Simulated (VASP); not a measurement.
# GeRh with PBEsol: from relaxation to properties, part 3 of 5

Aim: relax GeRh, then compute properties on the relaxed cell. The start is a computed cell from the Materials Project.

VASP 6.6.1; PBEsol; plane waves and PAW (Ge_d, Rh_pv).

So far. Step 3 (Second relaxation): It ends with a largest force of 0.008 eV/Å and a pressure of -0.10 GPa. The volume moved by under 0.01 %: the run met its threshold at the first step. Step 4 (Density, ELF and potential (PBEsol)): In this run the pressure is -0.10 GPa, small enough to go on. The relaxed cell has a = 4.838 Å (conventional setting).

### Step 5. Band structure (PBEsol)

Levels along the symmetry lines show where the bands peak and cross; KPOINTS_OPT computes them in the converged potential.

Contents of INCAR:

```
SYSTEM = GeRh
PREC = Accurate
ENCUT = 410
EDIFF = 1E-06
NELM = 100
ISMEAR = 0
SIGMA = 0.05
LREAL = .FALSE.
ALGO = Normal
GGA = PS
NBANDS = 83
LASPH = .TRUE.
LORBIT = 11
LWAVE = .FALSE.
LCHARG = .FALSE.
KPAR = 4
```

Contents of POSCAR:

```
GeRh
1.0
    4.8378848563      0.0000000000      0.0000000000
    0.0000000000      4.8378848563      0.0000000000
    0.0000000000      0.0000000000      4.8378848563
Ge Rh
4 4
Direct
    0.1612964374      0.3387035626      0.6612964374
    0.3387035626      0.6612964374      0.1612964374
    0.6612964374      0.1612964374      0.3387035626
    0.8387035626      0.8387035626      0.8387035626
    0.8674006621      0.6325993379      0.3674006621
    0.6325993379      0.3674006621      0.8674006621
    0.3674006621      0.8674006621      0.6325993379
    0.1325993379      0.1325993379      0.1325993379
```

Contents of KPOINTS:

```
Automatic mesh
0
Gamma
5 5 5
0 0 0
```

Contents of KPOINTS_OPT:

```
Line mode
12
Line-mode
Reciprocal
  0.00000000   0.00000000   0.00000000 GAMMA
  0.00000000   0.50000000   0.00000000 X

  0.00000000   0.50000000   0.00000000 X
  0.50000000   0.50000000   0.00000000 M

  0.50000000   0.50000000   0.00000000 M
  0.00000000   0.00000000   0.00000000 GAMMA

  0.00000000   0.00000000   0.00000000 GAMMA
  0.50000000   0.50000000   0.50000000 R

  0.50000000   0.50000000   0.50000000 R
  0.00000000   0.50000000   0.00000000 X

  0.50000000   0.50000000   0.00000000 M
  0.50000000   0.50000000   0.50000000 R
```

Potentials, in the order of the species: Ge_d and Rh_pv (PBE family, release 64).

Launch:

```console
> mpirun -np 4 vasp_std
```

Log:

```text
[... set-up lines as in an earlier step ...]
 entering main loop
       N       E                     dE             d eps       ncg     rms          rms(c)
DAV:   1     0.148685691719E+04    0.14869E+04   -0.44467E+04  2614   0.326E+03
DAV:   2     0.185052180129E+03   -0.13018E+04   -0.12223E+04  1826   0.853E+02
DAV:   3    -0.449697190993E+02   -0.23002E+03   -0.21924E+03  1895   0.219E+02
DAV:   4    -0.581316212711E+02   -0.13162E+02   -0.13010E+02  2084   0.588E+01
DAV:   5    -0.584480033980E+02   -0.31638E+00   -0.31622E+00  2084   0.995E+00    0.227E+01
DAV:   6    -0.571135384370E+02    0.13345E+01   -0.44695E+00  2009   0.118E+01    0.799E+00
DAV:   7    -0.568109758246E+02    0.30256E+00   -0.70395E-01  2313   0.720E+00    0.606E+00
DAV:   8    -0.567131390673E+02    0.97837E-01   -0.29146E-01  2100   0.264E+00    0.579E-01
DAV:   9    -0.567106922407E+02    0.24468E-02   -0.20818E-02  2369   0.120E+00    0.292E-01
DAV:  10    -0.567104468409E+02    0.24540E-03   -0.16816E-03  2076   0.264E-01    0.813E-02
DAV:  11    -0.567104353968E+02    0.11444E-04   -0.16350E-04  1988   0.830E-02    0.310E-02
DAV:  12    -0.567104416916E+02   -0.62948E-05   -0.18130E-05  2164   0.262E-02    0.664E-03
DAV:  13    -0.567104403493E+02    0.13423E-05   -0.20543E-06  1196   0.119E-02    0.229E-03
DAV:  14    -0.567104404104E+02   -0.61129E-07   -0.64789E-07  1105   0.453E-03
   1 F= -.56710440E+02 E0= -.56709574E+02  d E =-.173354E-02
 Start KPOINTS_OPT (optional k-point list driver)
k-point batch [1-11\72]
       N       E                     dE             ncg
DAV:   1     0.480785892198E+04   -0.48847E+04     2627
DAV:   2    -0.930163172510E+04   -0.14109E+05     1826
DAV:   3    -0.117921197271E+05   -0.24905E+04     1941
DAV:   4    -0.119290857005E+05   -0.13697E+03     2012
DAV:   5    -0.119324764544E+05   -0.33908E+01     2100
DAV:   6    -0.119326049967E+05   -0.12854E+00     2441
DAV:   7    -0.119326082756E+05   -0.32790E-02     2209
DAV:   8    -0.119326083924E+05   -0.11675E-03     2497
DAV:   9    -0.119326083942E+05   -0.17991E-05     1340
DAV:  10    -0.119326083942E+05   -0.66366E-07     1161
[...]
k-point batch [67-72\72]
       N       E                     dE             ncg
DAV:   1     0.174829468695E+05   -0.16732E+05     1447
DAV:   2     0.969174639667E+04   -0.77912E+04      996
DAV:   3     0.834915253734E+04   -0.13426E+04     1010
DAV:   4     0.827191789085E+04   -0.77235E+02     1152
DAV:   5     0.826996819691E+04   -0.19497E+01     1146
DAV:   6     0.826989759820E+04   -0.70599E-01     1322
DAV:   7     0.826989578334E+04   -0.18149E-02     1228
DAV:   8     0.826989573346E+04   -0.49877E-04     1351
DAV:   9     0.826989573279E+04   -0.66463E-06      750
```

Wall time 89 s (4 MPI ranks of AMD EPYC 7R43, shared host); peak memory 0.86 GiB.

OUTCAR, selected parts (step 5):

```text
   k-points           NKPTS =     11   k-points in BZ     NKDIM =     11   number of bands    NBANDS=     83

   NELECT =     116.0000    total number of electrons

 E-fermi :  10.7060

 k-point     1 :       0.0000    0.0000    0.0000
  band No.  band energies     occupation
    ...
     55       9.5703      2.00000
     56       9.5703      2.00000
     57      10.5477      1.99999
     58      10.5477      1.99999
     59      10.5477      1.99999
     60      12.6225      0.00000
     61      12.6225      0.00000
     62      12.6225      0.00000
     63      14.1808      0.00000
     64      14.1808      0.00000
    ...

  Total       -0.0744358     -0.0744358     -0.0744358      0.0000000      0.0000000      0.0000000
  in kB       -1.0532363     -1.0532363     -1.0532363      0.0000000      0.0000000      0.0000000
  external PRESSURE =      -1.0532363 kB  Pullay stress =       0.0000000 kB

 POSITION                                       TOTAL-FORCE (eV/Angst)
 -----------------------------------------------------------------------------------
      0.78033      1.63861      3.19928        -0.004560      0.004560     -0.004560
      1.63861      3.19928      0.78033         0.004560     -0.004560     -0.004560
      3.19928      0.78033      1.63861        -0.004560     -0.004560      0.004560
      4.05755      4.05755      4.05755         0.004560      0.004560      0.004560
      4.19638      3.06044      1.77744         0.002793     -0.002793      0.002793
      3.06044      1.77744      4.19638        -0.002793      0.002793      0.002793
      1.77744      4.19638      3.06044         0.002793      0.002793     -0.002793
      0.64150      0.64150      0.64150        -0.002793     -0.002793     -0.002793
 -----------------------------------------------------------------------------------
    total drift:                               -0.000001      0.000000      0.000000

  FREE ENERGIE OF THE ION-ELECTRON SYSTEM (eV)
  ---------------------------------------------------
  free  energy   TOTEN  =       -56.7104404104 eV

  energy  without entropy=      -56.7087068734  energy(sigma->0) =      -56.70957364

[... 9 parts as in an earlier step ...]

[... 7 further parts left out ...]
```

Spin-orbit coupling is off here; it would split degenerate levels.

This step gave:

- SCF cycles: 14
- bands: 83
- pressure: -0.1053 GPa

The electronic bands at the labelled points (eV, zero at the Fermi level; # counts the bands kept):

```
          point    #21    #22    #23    #24    #25    #26   #27   #28
              Γ  -1.14  -1.14  -0.16  -0.16  -0.16   1.92  1.92  1.92
0.45 of the way  -1.18  -0.83  -0.45  -0.33   0.84   1.44  1.73  2.09
              X  -0.94  -0.94  -0.67  -0.67   1.17   1.17  1.52  1.52
0.55 of the way  -1.26  -1.26  -0.41  -0.41   1.10   1.10  2.11  2.11
              M  -1.56  -1.56   0.14   0.14   0.27   0.27  1.94  1.94
0.45 of the way  -1.35  -0.95  -0.72  -0.23   0.75   1.12  2.04  2.31
              Γ  -1.14  -1.14  -0.16  -0.16  -0.16   1.92  1.92  1.92
0.45 of the way  -1.48  -0.99  -0.71  -0.14   0.54   1.31  1.34  2.44
              R  -1.65  -1.65  -0.35  -0.35  -0.35  -0.35  3.54  3.54
0.55 of the way  -1.34  -1.34  -0.51  -0.51   0.88   0.88  1.71  1.71
              X  -0.94  -0.94  -0.67  -0.67   1.17   1.17  1.52  1.52
      jump to M  -1.56  -1.56   0.14   0.14   0.27   0.27  1.94  1.94
0.45 of the way  -1.63  -1.63  -0.30  -0.30   0.24   0.24  2.16  2.16
              R  -1.65  -1.65  -0.35  -0.35  -0.35  -0.35  3.54  3.54
```

Of the projections kept (Ge, Rh), the largest for each band there; the rest of the weight can lie on other orbitals:

```
point      #21      #22      #23      #24      #25      #26      #27      #28
    Γ  Rh 0.86  Rh 0.86  Rh 0.89  Rh 0.89  Rh 0.89  Rh 0.56  Rh 0.56  Rh 0.56
    X  Rh 0.90  Rh 0.90  Rh 0.92  Rh 0.92  Rh 0.68  Rh 0.68  Rh 0.77  Rh 0.77
    M  Rh 0.94  Rh 0.94  Rh 0.81  Rh 0.81  Rh 0.75  Rh 0.75  Rh 0.71  Rh 0.71
    Γ  Rh 0.86  Rh 0.86  Rh 0.89  Rh 0.89  Rh 0.89  Rh 0.56  Rh 0.56  Rh 0.56
    R  Rh 0.95  Rh 0.95  Rh 0.92  Rh 0.92  Rh 0.91  Rh 0.92  Ge 0.77  Ge 0.77
    X  Rh 0.90  Rh 0.90  Rh 0.92  Rh 0.92  Rh 0.68  Rh 0.68  Rh 0.77  Rh 0.77
```

There is no gap at this level.

### Step 6. Density of states (PBEsol)

A density of states needs more k-points than a total energy; ISMEAR = -5 takes tetrahedra, and LORBIT projects the states on the PAW spheres. The mesh is finer than in the run before.

INCAR, as its differences from that of step 5:

```diff
@@ -5,3 +5,3 @@
 NELM = 100
-ISMEAR = 0
+ISMEAR = -5
 SIGMA = 0.05
@@ -16 +16,2 @@
 KPAR = 4
+NEDOS = 2001
```

POSCAR is that of step 5.

Contents of KPOINTS:

```
Automatic mesh
0
Gamma
7 7 7
0 0 0
```

Launch:

```console
> mpirun -np 4 vasp_std
```

Log:

```text
[... set-up lines as in an earlier step ...]
 entering main loop
       N       E                     dE             d eps       ncg     rms          rms(c)
DAV:   1     0.146743835569E+04    0.14674E+04   -0.44936E+04  5682   0.327E+03
DAV:   2     0.184350795125E+03   -0.12831E+04   -0.12034E+04  3984   0.843E+02
DAV:   3    -0.452341234874E+02   -0.22958E+03   -0.21943E+03  4155   0.218E+02
DAV:   4    -0.581372657810E+02   -0.12903E+02   -0.12767E+02  4562   0.585E+01
DAV:   5    -0.584454218593E+02   -0.30816E+00   -0.30798E+00  4480   0.991E+00    0.227E+01
DAV:   6    -0.571167552946E+02    0.13287E+01   -0.45031E+00  4365   0.119E+01    0.797E+00
DAV:   7    -0.568078131114E+02    0.30894E+00   -0.70836E-01  5045   0.721E+00    0.607E+00
DAV:   8    -0.567106409646E+02    0.97172E-01   -0.29217E-01  4592   0.265E+00    0.577E-01
DAV:   9    -0.567083827447E+02    0.22582E-02   -0.21077E-02  5213   0.121E+00    0.294E-01
DAV:  10    -0.567081473313E+02    0.23541E-03   -0.16773E-03  4512   0.263E-01    0.814E-02
DAV:  11    -0.567081672649E+02   -0.19934E-04   -0.16451E-04  4429   0.818E-02    0.310E-02
DAV:  12    -0.567081656115E+02    0.16534E-05   -0.18869E-05  4640   0.264E-02    0.670E-03
DAV:  13    -0.567081657832E+02   -0.17169E-06   -0.22946E-06  2784   0.122E-02
   1 F= -.56708166E+02 E0= -.56708166E+02  d E =0.000000E+00
 -----------------------------------------------------------------------------
|                                                                             |
|           W    W    AA    RRRRR   N    N  II  N    N   GGGG   !!!           |
|           W    W   A  A   R    R  NN   N  II  NN   N  G    G  !!!           |
|           W    W  A    A  R    R  N N  N  II  N N  N  G       !!!           |
|           W WW W  AAAAAA  RRRRR   N  N N  II  N  N N  G  GGG   !            |
|           WW  WW  A    A  R   R   N   NN  II  N   NN  G    G                |
|           W    W  A    A  R    R  N    N  II  N    N   GGGG   !!!           |
|                                                                             |
|     Tetrahedron method does not include variations of the Fermi             |
|     occupations, so forces and stress will be inaccurate. We suggest        |
|     using a different smearing scheme ISMEAR = 1 or 2 for metals in         |
|     relaxations.                                                            |
|                                                                             |
 -----------------------------------------------------------------------------
```

The job ended after 36 s (4 MPI ranks; peak memory 0.89 GiB).

Parts of OUTCAR (step 6):

```text
   k-points           NKPTS =     24   k-points in BZ     NKDIM =     24   number of bands    NBANDS=     83

   NELECT =     116.0000    total number of electrons

 E-fermi :  10.6854

 k-point     1 :       0.0000    0.0000    0.0000
  band No.  band energies     occupation
    ...
     54       9.5696      2.00000
     55       9.5696      2.00000
     56       9.5696      2.00000
     57      10.5460      2.00000
     58      10.5460      2.01243
     59      10.5460      0.30131
     60      12.6213      0.00000
     61      12.6213      0.00000
     62      12.6213      0.00000
     63      14.1801      0.00000
    ...

  Total       -0.0958808     -0.0958808     -0.0958808      0.0000000      0.0000000      0.0000000
  in kB       -1.3566745     -1.3566745     -1.3566745      0.0000000      0.0000000      0.0000000
  external PRESSURE =      -1.3566745 kB  Pullay stress =       0.0000000 kB

 POSITION                                       TOTAL-FORCE (eV/Angst)
 -----------------------------------------------------------------------------------
      0.78033      1.63861      3.19928        -0.001869      0.001869     -0.001869
      1.63861      3.19928      0.78033         0.001869     -0.001869     -0.001869
      3.19928      0.78033      1.63861        -0.001869     -0.001869      0.001869
      4.05755      4.05755      4.05755         0.001869      0.001869      0.001869
      4.19638      3.06044      1.77744         0.001870     -0.001870      0.001870
      3.06044      1.77744      4.19638        -0.001870      0.001870      0.001870
      1.77744      4.19638      3.06044         0.001870      0.001870     -0.001870
      0.64150      0.64150      0.64150        -0.001870     -0.001870     -0.001870
 -----------------------------------------------------------------------------------
    total drift:                               -0.000001      0.000000      0.000000

  FREE ENERGIE OF THE ION-ELECTRON SYSTEM (eV)
  ---------------------------------------------------
  free  energy   TOTEN  =       -56.7081657832 eV

  energy  without entropy=      -56.7081657832  energy(sigma->0) =      -56.70816578

[... 7 parts as in an earlier step ...]

[... 9 further parts left out ...]
```

With tetrahedra the forces and stress of a metal are not exact derivatives of the energy.

Numbers from this step:

```
SCF cycles             : 13
irreducible k-points   : 24
free energy (TOTEN)    : -56.7082 eV
Fermi energy           : 10.69 eV
pressure               : -0.1357 GPa
DOS at the Fermi level : 0.7035 states/eV/cell
```

The density of states has structure finer than the step of the table below, so its rows give means over 0.5 eV, whole bins alone (the curve runs from -12.0 to 3.73 eV). Peaks (eV: height): total -4.86: 11.6, -3.94: 16.0, -3.59: 12.9, -2.60: 13.6; Rh d -3.94: 10.5, -3.59: 8.81, -2.60: 8.88, -1.83: 9.54; Ge p -6.20: 1.54, -5.28: 1.60, -4.86: 2.17, -4.58: 2.00; Ge s -10.56: 1.68, -9.30: 2.54, -8.45: 2.15, 2.04: 0.602; Rh p -4.58: 0.357, -2.89: 0.335, -2.60: 0.510, -2.32: 0.344.

States under -12.0 eV and over 3.7 eV are left out. The density of states by energy, zero at the Fermi level; means over each step; values in states/eV/cell:

```
energy (eV)   total     Rh d     Ge p    Ge s    Rh p     Ge d     Rh s
      -11.5    1.20   0.0242   0.0287   0.579  0.0322  0.00164    0.113
      -11.0    1.58   0.0592   0.0447   0.780  0.0563  0.00373    0.102
      -10.5    2.70    0.152   0.0757    1.37   0.115  0.00914   0.0951
      -10.0   0.814   0.0694   0.0261   0.413  0.0345  0.00271   0.0149
       -9.5    2.73    0.325    0.119    1.29  0.0801   0.0137    0.116
       -9.0    3.25    0.510    0.116    1.57  0.0866   0.0194   0.0876
       -8.5    2.13    0.381   0.0385   0.975  0.0412   0.0153   0.0406
       -8.0       0        0        0       0       0        0        0
       -7.5       0        0        0       0       0        0        0
       -7.0  0.0163  0.00269  0.00405  2.7e-4  3.9e-4   5.8e-5  0.00268
       -6.5    2.59    0.642    0.619  0.0539  0.0529   0.0126    0.305
       -6.0    4.51     1.47     1.01   0.118  0.0858   0.0316    0.376
       -5.5    2.72    0.997    0.581  0.0518  0.0802   0.0286    0.200
       -5.0    6.20     2.78     1.22  0.0817   0.180   0.0718    0.285
       -4.5    7.46     4.14     1.20  0.0838   0.215   0.0846    0.106
       -4.0    9.24     6.06    0.834  0.0880   0.200    0.149   0.0930
       -3.5    10.7     7.23    0.913  0.0649   0.252    0.180   0.0945
       -3.0    7.51     4.86    0.656  0.0646   0.250    0.152   0.0917
       -2.5    8.76     6.05    0.638  0.0576   0.281    0.169   0.0738
       -2.0    9.38     7.69    0.334  0.0575   0.135    0.186   0.0215
       -1.5    7.33     6.14    0.232  0.0630   0.109    0.147   0.0233
       -1.0    3.69     2.91    0.174  0.0646  0.0962   0.0728   0.0130
       -0.5    6.22     4.97    0.314   0.123   0.127   0.0548   0.0472
        0.0    2.08     1.54    0.148  0.0677  0.0543   0.0183   0.0241
        0.5    3.35     2.11    0.323   0.350  0.0733   0.0322   0.0528
        1.0    3.13     1.67    0.397   0.400  0.0910   0.0422   0.0612
        1.5    2.91     1.47    0.455   0.310  0.0843   0.0515   0.0594
        2.0    4.62     1.97    0.882   0.476   0.160   0.0932    0.181
        2.5    2.28    0.848    0.512   0.231  0.0853   0.0477   0.0937
        3.0    3.43     1.18    0.838   0.262   0.135   0.0859    0.203
```

The finer mesh and the other smearing move the Fermi level by -0.02 eV from the 5×5×5 run, a small shift, which tests the Fermi level alone. Of the states within 0.3 eV of the Fermi level, the largest shares in the PAW spheres are Rh d 75 % and Ge p 7 %. The rest lies in smaller channels or between the spheres.

[end of part 3 of 5]

[Lines on the potential files, build, host, timing and source positions are cut from VASP's logs without a mark.]

[Logs are printed without paths, hosts, clocks, repeated set-up lines and the standing remarks that a program may print on its own settings, such as how far it seeks lower states.]

[Hosts, paths, dates, database ids (printed as entryN), source tags and the programs' standing remarks are cut or masked in the printed files.]

[A measured line is paired with the nearest computed mode of its activity, which favours agreement.]

[In band tables of VASP the shares of atoms and orbitals are scaled to a sum of 1 inside the atoms' spheres.]
